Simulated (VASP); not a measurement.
A run of VASP 6.6.1:

The input INCAR:

```
PREC = Accurate
ENCUT = 520
EDIFF = 1E-6
ISMEAR = 0
SIGMA = 0.05
LREAL = F
LASPH = T
NELM = 150
ALGO = Normal
ISIF = 2
LWAVE = F
LCHARG = F
ISPIN = 2
MAGMOM = 0 0 0 0 2.71 2.71 0 0 0 0 0 0 0 0
LORBIT = 11
LMAXMIX = 4
LDAU = T
LDAUTYPE = 2
LDAUL = -1 2 -1
LDAUU = 0 3.3 0
LDAUJ = 0 0 0
LDAUPRINT = 1
GGA = PE
NBANDS = 56
```

The input KPOINTS:

```
regular mesh
0
Gamma
  4 4 4
```

The input POSCAR:

```
Al2CoO4
1.0
    0.0000000000      4.0950470739      4.0950470739
    4.0950470739      0.0000000000      4.0950470739
    4.0950470739      4.0950470739      0.0000000000
Al Co O
4 2 8
Direct
    0.6250000000      0.1250000000      0.6250000000
    0.1250000000      0.6250000000      0.6250000000
    0.6250000000      0.6250000000      0.1250000000
    0.6250000000      0.6250000000      0.6250000000
    0.0000000000      0.0000000000      0.0000000000
    0.2500000000      0.2500000000      0.2500000000
    0.3895976197      0.8312071410      0.3895976197
    0.8604023803      0.8604023803      0.8604023803
    0.3895976197      0.3895976197      0.8312071410
    0.8312071410      0.3895976197      0.3895976197
    0.4187928590      0.8604023803      0.8604023803
    0.8604023803      0.8604023803      0.4187928590
    0.3895976197      0.3895976197      0.3895976197
    0.8604023803      0.4187928590      0.8604023803
```

Potentials or basis: VASP PAW PBE potentials, release 64 (Al, Co, O).

Launch:

```bash
$ cat potpaw_PBE.64/Al/POTCAR potpaw_PBE.64/Co/POTCAR potpaw_PBE.64/O/POTCAR > POTCAR
$ mpirun -np 1 vasp_std > vasp.out
```

Hardware: 1 thread of Intel(R) Xeon(R) Platinum 8259CL CPU @ 2.50GHz (Skylake/Cascade Lake), with other jobs on the host.

**Question.** Estimate the wall time of this run.

**Answer.** Wall time 3.6 min on 1 thread of Intel(R) Xeon(R) Platinum 8259CL CPU @ 2.50GHz (Skylake/Cascade Lake) (shared host), peak memory 0.43 GiB. Counts: scf iterations 18, k points 8.
